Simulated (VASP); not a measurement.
# Be3Rh (I4/mmm) in VASP: notebook

Be3Rh is run at these levels: r2SCAN, LDA, r2SCAN+rVV10; tasks: relaxation of cell and atoms, single point.

Everything below comes from runs of VASP 6.6.1. Logs are shortened: lines on timing, memory, paths and dates and some standing lists are left out, and cuts for length are marked.

## Step 1: The cell of the first run

The structure is tetragonal, space group I4/mmm (No. 139). The conventional cell has a = 3.233 Å, b = 3.233 Å, c = 7.275 Å, α = 90.00°, β = 90.00°, γ = 90.00°. Within 3.0 Å of Be (site symmetry -4m2) lie 8 Be at 2.29 to 2.43 Å and 4 Rh at 2.43 Å. Within 3.0 Å of Be (site symmetry 4/mmm) lie 4 Rh at 2.29 Å and 8 Be at 2.43 Å. Rh (site symmetry 4/mmm) has 12 Be at 2.29 to 2.43 Å within 3.0 Å.

## Step 2: Relaxation of cell and atoms, r2SCAN

File POSCAR:

```
Be3Rh
1.0
   -1.6163630000      1.6163630000      3.6373520000
    1.6163630000     -1.6163630000      3.6373520000
    1.6163630000      1.6163630000     -3.6373520000
Be Rh
3 1
Direct
    0.7500000000      0.2500000000      0.5000000000
    0.2500000000      0.7500000000      0.5000000000
    0.5000000000      0.5000000000      0.0000000000
    0.0000000000      0.0000000000      0.0000000000
```

File INCAR.step1:

```
  ALGO = Normal
  EDIFF = 1E-4
  ENCUT = 600
  GGA = PE
  ISMEAR = 1
  LASPH = T
  LCHARG = F
  LREAL = F
  LWAVE = T
  NELM = 60
  PREC = Accurate
  SIGMA = 0.1
```

File INCAR.step2:

```
  ALGO = Normal
  EDIFF = 1E-6
  EDIFFG = -0.005
  ENCUT = 600
  IBRION = 2
  ISIF = 3
  ISMEAR = 1
  ISTART = 1
  LASPH = T
  LCHARG = F
  LMIXTAU = T
  LREAL = F
  LWAVE = F
  METAGGA = R2SCAN
  NELM = 60
  NSW = 80
  PREC = Accurate
  SIGMA = 0.1
```

File KPOINTS:

```
k-points
0
Gamma
  11 11 11
```

Potentials or basis: VASP PAW PBE potentials, release 64 (Be, Rh_pv).

Command:

```sh
> cat potpaw_PBE.64/Be/POTCAR potpaw_PBE.64/Rh_pv/POTCAR > POTCAR
> cp INCAR.step1 INCAR
> mpirun -np 1 vasp_std > vasp.out
> cp INCAR.step2 INCAR
> mpirun -np 1 vasp_std > vasp.out
```

OUTCAR:

```text
EDIFF = 1E-6
   EDIFFG = -0.005
   ENCUT = 600
   IBRION = 2
   ISIF = 3
   ISMEAR = 1
   ISTART = 1
   LASPH = T
   LREAL = F
   METAGGA = R2SCAN
   NELM = 60
   NSW = 80
   PREC = Accurate

 ion  position               nearest neighbor table
   1  0.750  0.250  0.500-   2 2.29   2 2.29   2 2.29   2 2.29   4 2.43   4 2.43   4 2.43   4 2.43

   2  0.250  0.750  0.500-   1 2.29   1 2.29   1 2.29   1 2.29   4 2.43   4 2.43   4 2.43   4 2.43

   3  0.500  0.500  0.000-   4 2.29   4 2.29   4 2.29   4 2.29
   4  0.000  0.000  0.000-   3 2.29   3 2.29   3 2.29   3 2.29   2 2.43   1 2.43   2 2.43   2 2.43
                             1 2.43   1 2.43   2 2.43   1 2.43

  LATTYP: Found a body centered tetragonal cell.
 ALAT       =     3.2327260000
 C/A-ratio  =     2.2503311447

  Lattice vectors:

 A1 = (  -1.6163630000,   1.6163630000,   3.6373520000)
 A2 = (   1.6163630000,  -1.6163630000,   3.6373520000)
 A3 = (   1.6163630000,   1.6163630000,  -3.6373520000)

Analysis of symmetry for initial positions (statically):
=====================================================================
 Subroutine PRICEL returns:
 Original cell was already a primitive cell.

 Routine SETGRP: Setting up the symmetry group for a
 body centered tetragonal supercell.

 Subroutine GETGRP returns: Found 16 space group operations
 (whereof 16 operations were pure point group operations)
 out of a pool of 16 trial point group operations.

The static configuration has the point symmetry D_4h.

Analysis of symmetry for dynamics (positions and initial velocities):
=====================================================================
 Subroutine PRICEL returns:
 Original cell was already a primitive cell.

 Routine SETGRP: Setting up the symmetry group for a
 body centered tetragonal supercell.

 Subroutine GETGRP returns: Found 16 space group operations
 (whereof 16 operations were pure point group operations)
 out of a pool of 16 trial point group operations.

The dynamic configuration has the point symmetry D_4h.

 Subroutine INISYM returns: Found 16 space group operations
 (whereof 16 operations are pure point group operations),
 and found     1 'primitive' translations

----------------------------------------------------------------------------------------

                                     Primitive cell

  volume of cell :      38.0122

  direct lattice vectors                    reciprocal lattice vectors
    -1.616363000  1.616363000  3.637352000     0.000000000  0.309336455  0.137462638
     1.616363000 -1.616363000  3.637352000     0.309336455  0.000000000  0.137462638
     1.616363000  1.616363000 -3.637352000     0.309336455  0.309336455  0.000000000

  length of vectors
     4.295996772  4.295996772  4.295996772     0.338504090  0.338504090  0.437467810

  position of ions in fractional coordinates (direct lattice)
     0.750000000  0.250000000  0.500000000
     0.250000000  0.750000000  0.500000000
     0.500000000  0.500000000  0.000000000
     0.000000000  0.000000000  0.000000000

  ion indices of the primitive-cell ions
   primitive index   ion index
                 1           1
                 2           2
                 3           3
                 4           4

----------------------------------------------------------------------------------------

 KPOINTS: k-points

Automatic generation of k-mesh.
 Grid dimensions read from file:
 generate k-points for:   11   11   11

 Generating k-lattice:

  Cartesian coordinates                     Fractional coordinates (reciprocal lattice)
     0.000000000  0.028121496  0.012496603     0.090909091  0.000000000  0.000000000
     0.028121496  0.000000000  0.012496603     0.000000000  0.090909091  0.000000000
     0.028121496  0.028121496  0.000000000     0.000000000  0.000000000  0.090909091

  Length of vectors
     0.030773099  0.030773099  0.039769801

  Shift w.r.t. Gamma in fractional coordinates (k-lattice)
     0.000000000  0.000000000  0.000000000

 Subroutine IBZKPT returns following result:
 ===========================================

 Found    126 irreducible k-points:

 Following reciprocal coordinates:
            Coordinates               Weight
  0.000000  0.000000  0.000000      1.000000
  0.090909  0.000000 -0.000000      8.000000
  0.181818 -0.000000  0.000000      8.000000
  0.272727  0.000000  0.000000      8.000000
  0.363636 -0.000000  0.000000      8.000000
  0.454545 -0.000000  0.000000      8.000000
[... 16 lines left out ...]
 -0.272727  0.181818  0.000000     16.000000
 -0.181818  0.181818  0.000000      4.000000
 [... further k-points ...]
   k-points           NKPTS =    126   k-points in BZ     NKDIM =    126   number of bands    NBANDS=     14
   number of dos      NEDOS =    301   number of ions     NIONS =      4
   total plane-waves  NPLWV =  46656
   dimension x,y,z NGX =    36 NGY =   36 NGZ =   36
   dimension x,y,z NGXF=    72 NGYF=   72 NGZF=   72
   ions per type =               3   1
   NGX,Y,Z   is equivalent  to a cutoff of  13.93, 13.93, 13.93 a.u.
   NGXF,Y,Z  is equivalent  to a cutoff of  27.86, 27.86, 27.86 a.u.
 SYSTEM =  unknown system
   PREC   = accura    normal or accurate (medium, high low for compatibility)
   ISTART =      1    job   : 0-new  1-cont  2-samecut
   ICHARG =      0    charge: 1-file 2-atom 10-const
   ISPIN  =      1    spin polarized calculation?
   LNONCOLLINEAR =      F non collinear calculations
   LSORBIT =      F    spin-orbit coupling
   LASPH  =      T    aspherical Exc in radial PAW
   ENCUT  =  600.0 eV  44.10 Ry    6.64 a.u.   8.58  8.58  8.58*2*pi/ulx,y,z
   NELM   =     60;   NELMIN=  2; NELMDL=  0     # of ELM steps
   EDIFF  = 0.1E-05   stopping-criterion for ELM
   LREAL  =      F    real-space projection
   EDIFFG = -.5E-02   stopping-criterion for IOM
   NSW    =     80    number of steps for IOM
   IBRION =      2    ionic relax: 0-MD 1-quasi-New 2-CG
   NFREE  =      1    steps in history (QN), initial steepest desc. (CG)
   ISIF   =      3    stress and relaxation
   ISYM   =      2    0-nonsym 1-usesym 2-fastsym
   POTIM  = 0.5000    time-step for ionic-motion
   TEBEG  =    0.0;   TEEND  =   0.0 temperature during run
   PSTRESS=    0.0 pullay stress
   NELECT =      21.0000    total number of electrons
   NUPDOWN=      -1.0000    fix difference up-down
   EMIN   =  10.00;   EMAX   =-10.00  energy-range for DOS
   EFERMI =   0.00;   METHOD = LEGACY
   ISMEAR =     1;   SIGMA  =   0.10  broadening in eV -4-tet -1-fermi 0-gaus
   EFERMI_NEDOS =   21; number of points for ismear=-14 and -15
   IALGO  =     38    algorithm
   IMIX   =      4    mixing-type and parameters
     AMIX     =   0.40;   BMIX     =  1.00
     AMIX_MAG =   1.60;   BMIX_MAG =  1.00
  volume/ion in A,a.u.               =       9.50        64.13
  Fermi-wavevector in a.u.,A,eV,Ry     =   1.343302  2.538472 24.551160  1.804459
  Thomas-Fermi vector in A             =   2.471387
   LORBIT       =      0    0 simple, 1 ext, 2 COOP (PROOUT), +10 PAW based schemes
   METAGGA = R2SCAN    functional components
   LHFCALC =     F    Hartree Fock is set to
   AEXX    =    0.0000 exact exchange contribution
   IVDW    =     0    specifies the selected vdW correction
   LEPSILON=     F    determine dielectric tensor
   LRPA    =     F    only Hartree local field effects (RPA)
 conjugate gradient relaxation of ions
 non-spin polarized calculation
 Methfessel and Paxton  Order N= 1 SIGMA  =   0.10
  energy-cutoff  :      600.00
  volume of cell :       38.01
 maximum number of plane-waves:      1299
   NGX = 17   NGY = 17   NGZ = 17

--------------------------------------- Ionic step        1  -------------------------------------------

 number of electron      21.0000000 magnetization

 Free energy of the ion-electron system (eV)
  ---------------------------------------------------
  ext. energy  EPLUGINS =         0.00000000
  ---------------------------------------------------
  free energy    TOTEN  =       -38.96139001 eV

  energy without entropy =      -38.96064115  energy(sigma->0) =      -38.96114039

------------------------ aborting loop because EDIFF is reached ----------------------------------------

  FORCE on cell =-STRESS in cart. coord.  units (eV):
  Direction    XX          YY          ZZ          XY          YZ          ZX
  --------------------------------------------------------------------------------------
  -------------------------------------------------------------------------------------
  Total        0.0116621      0.0116621     -0.0922278      0.0000000     -0.0000000      0.0000000
  in kB        0.4915460      0.4915460     -3.8873118      0.0000000     -0.0000000      0.0000000
  external PRESSURE =      -0.9680733 kB  Pullay stress =       0.0000000 kB
[... 137 lines left out ...]
  energy  without entropy=      -38.9606206000  energy(sigma->0) =      -38.96118450

--------------------------------------- Ionic step        5  -------------------------------------------

 number of electron      21.0000000 magnetization

 Free energy of the ion-electron system (eV)
  ---------------------------------------------------
  ext. energy  EPLUGINS =         0.00000000
  ---------------------------------------------------
  free energy    TOTEN  =       -38.96147327 eV

  energy without entropy =      -38.96058655  energy(sigma->0) =      -38.96117770

 E-fermi :   8.2384     XC(G=0): -12.7019

 val. band max:        8.2298703083   @ k =   0.2727   0.2727   0.0909
 cond. band min:       8.2410317967   @ k =   0.3636   0.0909   0.0909
 fundamental gap:      0.0111614884
 Fermi energy:         8.2383841845

 k-point     1 :       0.0000    0.0000    0.0000
  band No.  band energies     occupation
      1     -39.7158      2.00000
      2     -39.6996      2.00000
      3     -39.6996      2.00000
      4      -2.2007      2.00000
      5       3.7026      2.00000
      6       3.9955      2.00000
      7       4.7994      2.00000
      8       4.7994      2.00000
      9       6.1723      2.00000
     10       6.3160      2.00000
     11      12.5841      0.00000
     12      12.5841      0.00000
     13      13.5633      0.00000
     14      13.5633      0.00000
[... 375 lines left out ...]
 k-point    24 :      -0.1818    0.1818    0.0000
  band No.  band energies     occupation
      1     -39.7175      2.00000
      2     -39.7170      2.00000
      3     -39.7126      2.00000
      4      -1.3029      2.00000
      5       3.7567      2.00000
      6       3.9802      2.00000
      7       4.3426      2.00000
      8       4.3498      2.00000
      9       4.9965      2.00000
     10       8.4166     -0.03028
     11      10.0274     -0.00000
     12      11.4820      0.00000
     13      13.1546      0.00000
     14      13.4900      0.00000

 [... further k-points ...]

------------------------ aborting loop because EDIFF is reached ----------------------------------------

  FORCE on cell =-STRESS in cart. coord.  units (eV):
  Direction    XX          YY          ZZ          XY          YZ          ZX
  --------------------------------------------------------------------------------------
  -------------------------------------------------------------------------------------
  Total       -0.0055133     -0.0055133      0.0183832      0.0000000      0.0000000      0.0000000
  in kB       -0.2324483     -0.2324483      0.7750574      0.0000000      0.0000000      0.0000000
  external PRESSURE =       0.1033869 kB  Pullay stress =       0.0000000 kB
[... 19 lines left out ...]
  FREE ENERGIE OF THE ION-ELECTRON SYSTEM (eV)
  ---------------------------------------------------
  free  energy   TOTEN  =       -38.9614732731 eV

  energy  without entropy=      -38.9605865476  energy(sigma->0) =      -38.96117770

 reached required accuracy - stopping structural energy minimisation
```

Run time: 31 min. Hardware: 1 thread of Intel Xeon 8259CL, shared host; peak memory 0.28 GiB.

What came out:

```
Free energy                           : -38.9615 eV
Relaxed volume                        : 9.50 Å³/atom
Relaxed cell                          : a = 4.290 Å, b = 4.290 Å, c = 4.290 Å, α = 135.69°, β = 135.69°, γ = 64.46°
Space group after relaxing (to 0.1 Å) : I4/mmm (No. 139)
Energy gained by relaxing             : 0.0 meV/atom
Ionic steps                           : 5
Pressure after relaxing               : 0.0 GPa
Band gap on the k mesh                : zero (an odd number of electrons rules out a gap without spin polarisation)
```

Final structure:
```xyz
4
Lattice="-1.6179 1.6179 3.6295 1.6179 -1.6179 3.6295 1.6179 1.6179 -3.6295" Properties=species:S:1:pos:R:3 pbc="T T T"
Be    0.0000    1.6179    1.8147
Be    1.6179    0.0000    1.8147
Be    0.0000    0.0000    3.6295
Rh    0.0000    0.0000    0.0000
```

Caveat: the PAW data sets were made with another functional, which shifts forces and pressure a little.

(Continued in part 2 of 2.)
